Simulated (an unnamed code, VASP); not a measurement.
# Te2Ru in two plane-wave programs, part 2 of 2

Wanted: the spread between two codes on one cell, functional and k mesh. The cell is taken from a series of runs on this material, whose earlier steps may have relaxed, scaled, displaced or heated it; both programs get it as it stands.

VASP 6.6.1 and the unnamed code.

So far: The starting structure; VASP: relaxation of cell and atoms, PBEsol.

**3. The unnamed code: relaxation of cell and atoms, PBEsol**

Level of this step: the unnamed code beside VASP: Kohn-Sham DFT, plane waves, PBEsol (unnamed code).

The unnamed code runs on its default PAW (the set named soft_2) files.

The same cell, functional, mesh and smearing now go to the unnamed code, which takes its cutoff from its data sets.

Contents of input.yaml:

```yaml
crystal:
  lattice:
    - [6.391, 0.0, 0.0]
    - [0.0, 6.391, 0.0]
    - [0.0, 0.0, 6.391]
  atoms:
    - { symbol: Te, position: [0.37306, 0.37306, 0.37306] }
    - { symbol: Te, position: [0.12694, 0.62694, 0.87306] }
    - { symbol: Te, position: [0.87306, 0.12694, 0.62694] }
    - { symbol: Te, position: [0.62694, 0.87306, 0.12694] }
    - { symbol: Te, position: [0.62694, 0.62694, 0.62694] }
    - { symbol: Te, position: [0.87306, 0.37306, 0.12694] }
    - { symbol: Te, position: [0.12694, 0.87306, 0.37306] }
    - { symbol: Te, position: [0.37306, 0.12694, 0.87306] }
    - { symbol: Ru, position: [0.0, 0.0, 0.0] }
    - { symbol: Ru, position: [0.5, 0.0, 0.5] }
    - { symbol: Ru, position: [0.5, 0.5, 0.0] }
    - { symbol: Ru, position: [0.0, 0.5, 0.5] }
kpoints:
  mp_grid: { grid: [6, 6, 6] }
hamiltonian:
  xc: pbesol
scf:
  occupations: { method: gaussian, width: 0.1 }
output:
  forces: true
  stress: true
  eigenvalues: true
relax:
  adjacent_minimum: "off"
  f_tol: 0.005
  max_steps: 60
  cell: { stress_tol: 0.03 }
```

Started as:

```sh
$ dft run input.yaml --threads 4 --pin off --max-ram 16384MiB --backend cpu --events-out ev --progress --plain --runs-dir out
```

Numbers of over 12 decimals in the logs are rounded to 6 here.

The log of the run:

```text
Engine: dft, aarch64-unknown-linux-gnu
Pseudopotentials: kind: paw
Pseudopotential: Te, paw, valence charge 16, recommended cutoff 420 eV (normal), Te.paw
Pseudopotential: Ru, paw, valence charge 16, recommended cutoff 420 eV (normal), Ru.paw
Functional definition: PBEsol
  exchange = pbesol_x
  correlation = pbesol_c
Crystal: 12 atoms, lattice volume = 261.040 Å³
Basis set: ecut = 420 eV, 5137 PW (Γ), exchange–correlation on 90×90×90 points (8 copies of the dense FFT grid, shifted against one another)
Bands: 116, of which v1, the nominal top of the filled ones, is band 96 counted from 1 (95 counted from 0)
Symmetry: 24 space group operations
Space group: Pa-3 (ITA 205), of the structure as read, at distance tolerance 6.4e-5 Å
k-points: 24 of 216
Non-local potential: Te, projectors of the file, l = 0: 2, l = 1: 2, l = 2: 2, l = 3: 2
Non-local potential: Ru, projectors of the file, l = 0: 3, l = 1: 2, l = 2: 2, l = 3: 1
PAW form: soft (Blöchl's): semilocal exchange-correlation on the pseudo side does not see the compensation charge
PAW frozen core: Te, regenerated for the run's functional, and the local potential with it (the file was generated under x = pbe(κ = 0.804, μ = 0.219515), c = pbe(β = 0.066725))
PAW frozen core: Ru, regenerated for the run's functional, and the local potential with it (the file was generated under x = pbe(κ = 0.804, μ = 0.219515), c = pbe(β = 0.066725))
PAW one-centre angular grid: Te, 590 points (default); XC on 64 Gauss nodes
PAW one-centre angular grid: Ru, 590 points (default); XC on 64 Gauss nodes
Initial density: superposition of atomic densities (neutral atoms: chi_scale 0, normalization atom), corrected by the library's trained network
Initial wavefunctions: pseudopotential atomic-orbital guess
Functional: x = pbesol(κ = 0.804, μ = 0.123457), c = pbesol(β = 0.046)
SCF iter   1: F=—  HF=-78482.391880 eV  |F-HF|=—  |Δ(HF+E_count)|=         —  Δρ=6.45e-3  dr2=1.60e-1  ethr=1.77e-3  ⟨swp⟩=6.1  Hψ=10175  notcnv=0  defer=53
preconditioner: auto → Resta (q_TF=auto, 2.592 Å⁻¹)  ε∞=7.0  [insulator: Δε(μ)=0.356 eV  Ē_g=8.403 eV  σ=0.100 eV  W_gap=0.96  n_scr=80 (ndim 8)  ℏωp=20.6 eV  f_vac=0.000  D(μ)=0.35/eV (n_scr^D=0)  ε∞_Penn≈7.0]
SCF iter   2: F=—  HF=-78482.370322 eV  |F-HF|=—  |Δ(HF+E_count)|=   2.16e-2  Δρ=2.69e-3  dr2=2.97e-2  ethr=8.35e-5  ⟨swp⟩=2.0  Hψ=3873  notcnv=0  defer=69
SCF iter   3: F=—  HF=-78482.366427 eV  |F-HF|=—  |Δ(HF+E_count)|=   3.90e-3  Δρ=4.05e-4  dr2=4.30e-4  ethr=1.55e-5  ⟨swp⟩=2.0  Hψ=3091  notcnv=0  defer=69
SCF iter   4: F=—  HF=-78482.366404 eV  |F-HF|=—  |Δ(HF+E_count)|=   2.32e-5  Δρ=6.54e-5  dr2=1.45e-5  ethr=2.24e-7  ⟨swp⟩=2.0  Hψ=4725  notcnv=0  defer=69
SCF iter   5: F=—  HF=-78482.366272 eV  |F-HF|=—  |Δ(HF+E_count)|=   1.32e-4  Δρ=2.17e-5  dr2=1.09e-6  ethr=7.53e-9  ⟨swp⟩=2.0  Hψ=4005  notcnv=0  defer=69
SCF iter   6: F=-78482.366272 eV  HF=-78482.366272 eV  |F-HF|=1.88e-8  |Δ(HF+E_count)|=   1.67e-7  Δρ=5.04e-6  dr2=4.50e-8  ethr=5.21e-11  ⟨swp⟩=11.5  Hψ=15193  notcnv=0
SCF 1 converged in 6 iterations: F = -78482.366272 eV  dr2 = 4.50e-8
  greatest PAW one-centre occupation: 0.999 electrons in one spin orbital (limit 2), on the Ru atom at site 8 (counted from 0), in its partial waves of l = 0
relax step   1: F+E_penalty+E_count = -78482.36627198 eV  Δ(F+E_penalty+E_count) = +0.000e0 eV  max|allowed force component| = 9.461e-2 eV/Å  Δτ_max = 0.0000 Å  P = -0.807 GPa  Ω = 261.040 Å³  (6 SCF iters, dr2 threshold 1.00e-7 eV, accepted)
Crystal: 12 atoms, lattice volume = 256.504 Å³
Basis set: ecut = 420 eV, 4945 PW (Γ), exchange–correlation on 90×90×90 points (8 copies of the dense FFT grid, shifted against one another)
Initial density: handed on by an earlier stage of this run
Initial wavefunctions: those handed on with the density
iter 1 solved again at ethr=4.33e-6 eV; its pass at ethr=3.10e-3 eV (dr2=8.31e-3 eV) is discarded
SCF iter   1: F=—  HF=-78482.316431 eV  |F-HF|=—  |Δ(HF+E_count)|=         —  Δρ=3.19e-3  dr2=9.16e-3  ethr=4.33e-6  ⟨swp⟩=2.3  Hψ=14325  notcnv=0
preconditioner: auto → Resta (q_TF=auto, 2.600 Å⁻¹)  ε∞=7.0  [insulator: Δε(μ)=0.151 eV  Ē_g=8.499 eV  σ=0.100 eV  W_gap=0.69  n_scr=80 (ndim 8)  ℏωp=20.7 eV  f_vac=0.000  D(μ)=0.93/eV (n_scr^D=0)  ε∞_Penn≈7.0]
SCF iter   2: F=—  HF=-78482.315178 eV  |F-HF|=—  |Δ(HF+E_count)|=   1.25e-3  Δρ=1.61e-3  dr2=2.30e-3  ethr=4.33e-6  ⟨swp⟩=1.0  Hψ=2784  notcnv=0
SCF iter   3: F=—  HF=-78482.315030 eV  |F-HF|=—  |Δ(HF+E_count)|=   1.48e-4  Δρ=1.94e-4  dr2=8.16e-5  ethr=1.20e-6  ⟨swp⟩=3.0  Hψ=4926  notcnv=0
SCF iter   4: F=—  HF=-78482.314930 eV  |F-HF|=—  |Δ(HF+E_count)|=   9.98e-5  Δρ=4.52e-5  dr2=5.58e-6  ethr=4.25e-8  ⟨swp⟩=2.2  Hψ=3769  notcnv=0
iter 5 did not close the SCF: its close was put off for the readings that it lacked (scf_convergence_deferred on its scf_iter line)
[...]
relax step   5: F+E_penalty+E_count = -78482.37880734 eV  Δ(F+E_penalty+E_count) = +4.331e-4 eV  max|allowed force component| = 5.761e-4 eV/Å  Δτ_max = 0.0000 Å  P = -0.015 GPa  Ω = 259.291 Å³  stress off target by 1.54e-2 GPa  SCF on the basis re-selected at this cell (its energy is not comparable with the rows above)  (8 SCF iters)
basis re-selected at this cell: Δ(F+E_penalty+E_count) = +4.331e-4 eV, ΔP = +0.001 GPa vs the last step (what re-selecting the basis moved, of the pressure what is left beyond the Pulay correction that the steps carried, after the strain that the cell walked since its last selection, with what the two solves' SCF thresholds leave and, on support functions, any second-order correction that the steps lacked; it is no m [...]
SCF converged after 8 iterations
Free energy (F): -78482.378807 eV
Harris-Foulkes:  -78482.378807 eV  (|F-HF|=2.91e-11)
Internal energy: -78482.377067 eV  (E = F + TS)
E sigma→0 (E₀):  -78482.377937 eV
Entropy (-TS):   -0.001740 eV (-0.145 meV/atom)
Fermi energy:    14.507766 eV
--- Per-component energies (eV) ---
  E_band       = -2086.481215
  E_kinetic    = 3528.655463
  E_local      = -14369.491691  (includes V_loc(G=0)·N_el)
  E_nonlocal   = -1072.698670
  E_hartree    = 7788.011550
  E_xc         = -1753.929852
  E_vxc        = -1800.789377  (∫ρ·V_xc dr)
  E_paw        = -50287.034782  (= ΣΔE_a)
  E_vpaw       = -3948.177923  (= ΣTr[D̂ρ^β])
  E_aug_tail   = -0.002116  (compensation charges beyond the density's cutoff)
  E_ewald      = -22319.898675
  E_core_change = 4.011705  (= ΣΔE_core)
  E_smearing   = -0.001740  (= −TS)
  E_closure    = -0.000000  (closes the sum)
  Σ components = -78482.378807   (vs F -78482.378807, Δ=0.00e0)
--- Forces (eV/Å), atoms counted from 1 ---
  atom   1  Te     0.00057612     0.00057612     0.00057612
  atom   2  Te    -0.00057612    -0.00057612     0.00057612
  atom   3  Te     0.00057612    -0.00057612    -0.00057612
  atom   4  Te    -0.00057612     0.00057612    -0.00057612
  atom   5  Te    -0.00057612    -0.00057612    -0.00057612
  atom   6  Te     0.00057612     0.00057612    -0.00057612
  atom   7  Te    -0.00057612     0.00057612     0.00057612
  atom   8  Te     0.00057612    -0.00057612     0.00057612
  atom   9  Ru    -0.00000000    -0.00000000     0.00000000
  atom  10  Ru    -0.00000000     0.00000000     0.00000000
  atom  11  Ru    -0.00000000     0.00000000     0.00000000
  atom  12  Ru     0.00000000     0.00000000     0.00000000
  max |Σ_I F_I| component: 8.67e-19 eV/Å
--- Stress (GPa, compression-positive) ---
       -0.015431      -0.000000       0.000000
       -0.000000      -0.015431       0.000000
        0.000000       0.000000      -0.015431
  P = ⅓ Tr σ = -0.0154 GPa (-0.154 kbar)
--- Band table (eV; the first three rows and the last of 24) ---
  k-point 0: bands = [... 92 lower, 13.8723, 14.1083, 14.1083, 14.1083, 14.3567, 15.8516, 15.8516, 15.8516, ... 16 higher]
  k-point 1: bands = [... 92 lower, 14.0240, 14.0933, 14.1153, 14.2412, 14.7150, 15.8121, 15.8743, 15.9306, ... 16 higher]
  k-point 2: bands = [... 92 lower, 13.9881, 14.1657, 14.3116, 14.3741, 15.3605, 15.8018, 16.0095, 16.2707, ... 16 higher]
  k-point 23: bands = [... 92 lower, 13.5740, 13.5740, 13.5740, 13.5740, 15.8414, 15.8414, 15.8414, 15.8414, ... 16 higher]
--- Relaxed structure (4 steps of the walk, 3 accepted, 1 SCFs on fresh bases) ---
  F+E_penalty+E_count = -78482.37880734 eV   max|allowed force component| = 5.761e-4 eV/Å   (the final SCF, on the basis selected at the relaxed cell)
  cell:  # Å, volume = 259.2911 Å³
    - [6.376698, 0, 0]
    - [0, 6.376698, 0.0]
    - [0, 0.0, 6.376698]
  atoms:
    - { symbol: Te, position: [0.371945, 0.371945, 0.371945] }
    - { symbol: Te, position: [0.128055, 0.628055, 0.871945] }
    - { symbol: Te, position: [0.871945, 0.128055, 0.628055] }
    - { symbol: Te, position: [0.628055, 0.871945, 0.128055] }
    - { symbol: Te, position: [0.628055, 0.628055, 0.628055] }
    - { symbol: Te, position: [0.871945, 0.371945, 0.128055] }
    - { symbol: Te, position: [0.128055, 0.871945, 0.371945] }
    - { symbol: Te, position: [0.371945, 0.128055, 0.871945] }
    - { symbol: Ru, position: [1.1309676863146137e-19, 1.8095482981033817e-19, 0] }
    - { symbol: Ru, position: [0.5, 1.8095482981033822e-19, 0.5] }
    - { symbol: Ru, position: [0.5, 0.5, 0] }
    - { symbol: Ru, position: [1.1309676863146137e-19, 0.5, 0.5] }
```

Elapsed: 73 s, on 4 threads of Arm Neoverse V1, shared host; peak memory 1.2 GiB.

In the SCF lines HF is the Harris–Foulkes energy and dr2 the Hartree energy of the density residual, in eV; the loop may stop once dr2 is under the threshold and the program's other checks hold. Hψ counts applications of the Hamiltonian.

**4. Side by side**

Known differences besides the potentials themselves: the data sets hold 192 valence electrons in the unnamed code (on its default PAW (the set named soft_2) files) and 104 in VASP; the cutoff is 420 eV in the unnamed code and 500 eV in VASP; the unnamed code makes its cores anew for this functional, VASP keeps those of its PBE data sets; the unnamed code adds a Pulay correction to the stress that steers its cell, VASP none. Total energies have different zeros and are not compared.

The two programs side by side:

```tsv
quantity	unnamed code	VASP	difference
volume (Å³)	259.29	259.19	+0.04 %
edge a after relaxation, in the typed setting (Å)	6.377	6.376	+0.01 %
```

**5. Outcome**

| Property | Result |
| --- | --- |
| difference in volume (relaxation of cell and atoms, PBEsol) | 0.041 % |

In words: The difference in volume is 0.041 % (relaxation of cell and atoms, PBEsol), within the 1.2 % picked in this series as the mark of a large difference, as far as the stopping tolerances let one tell. The data sets hold unlike numbers of valence electrons (192 in the unnamed code and 104 in VASP), so part of the differences may come from the potentials. How closely two codes agree says nothing of how well the functional describes the real material.

[Lines on the potential files, build, host, timing and source positions are cut from VASP's logs without a mark.]

[Logs are printed without paths, hosts, clocks, repeated set-up lines and the standing remarks that a program may print on its own settings, such as how far it seeks lower states.]

[Hosts, paths, dates, database ids (printed as entryN), source tags and the programs' standing remarks are cut or masked in the printed files.]

[VASP runs that did not converge can be left out without a line of their own.]
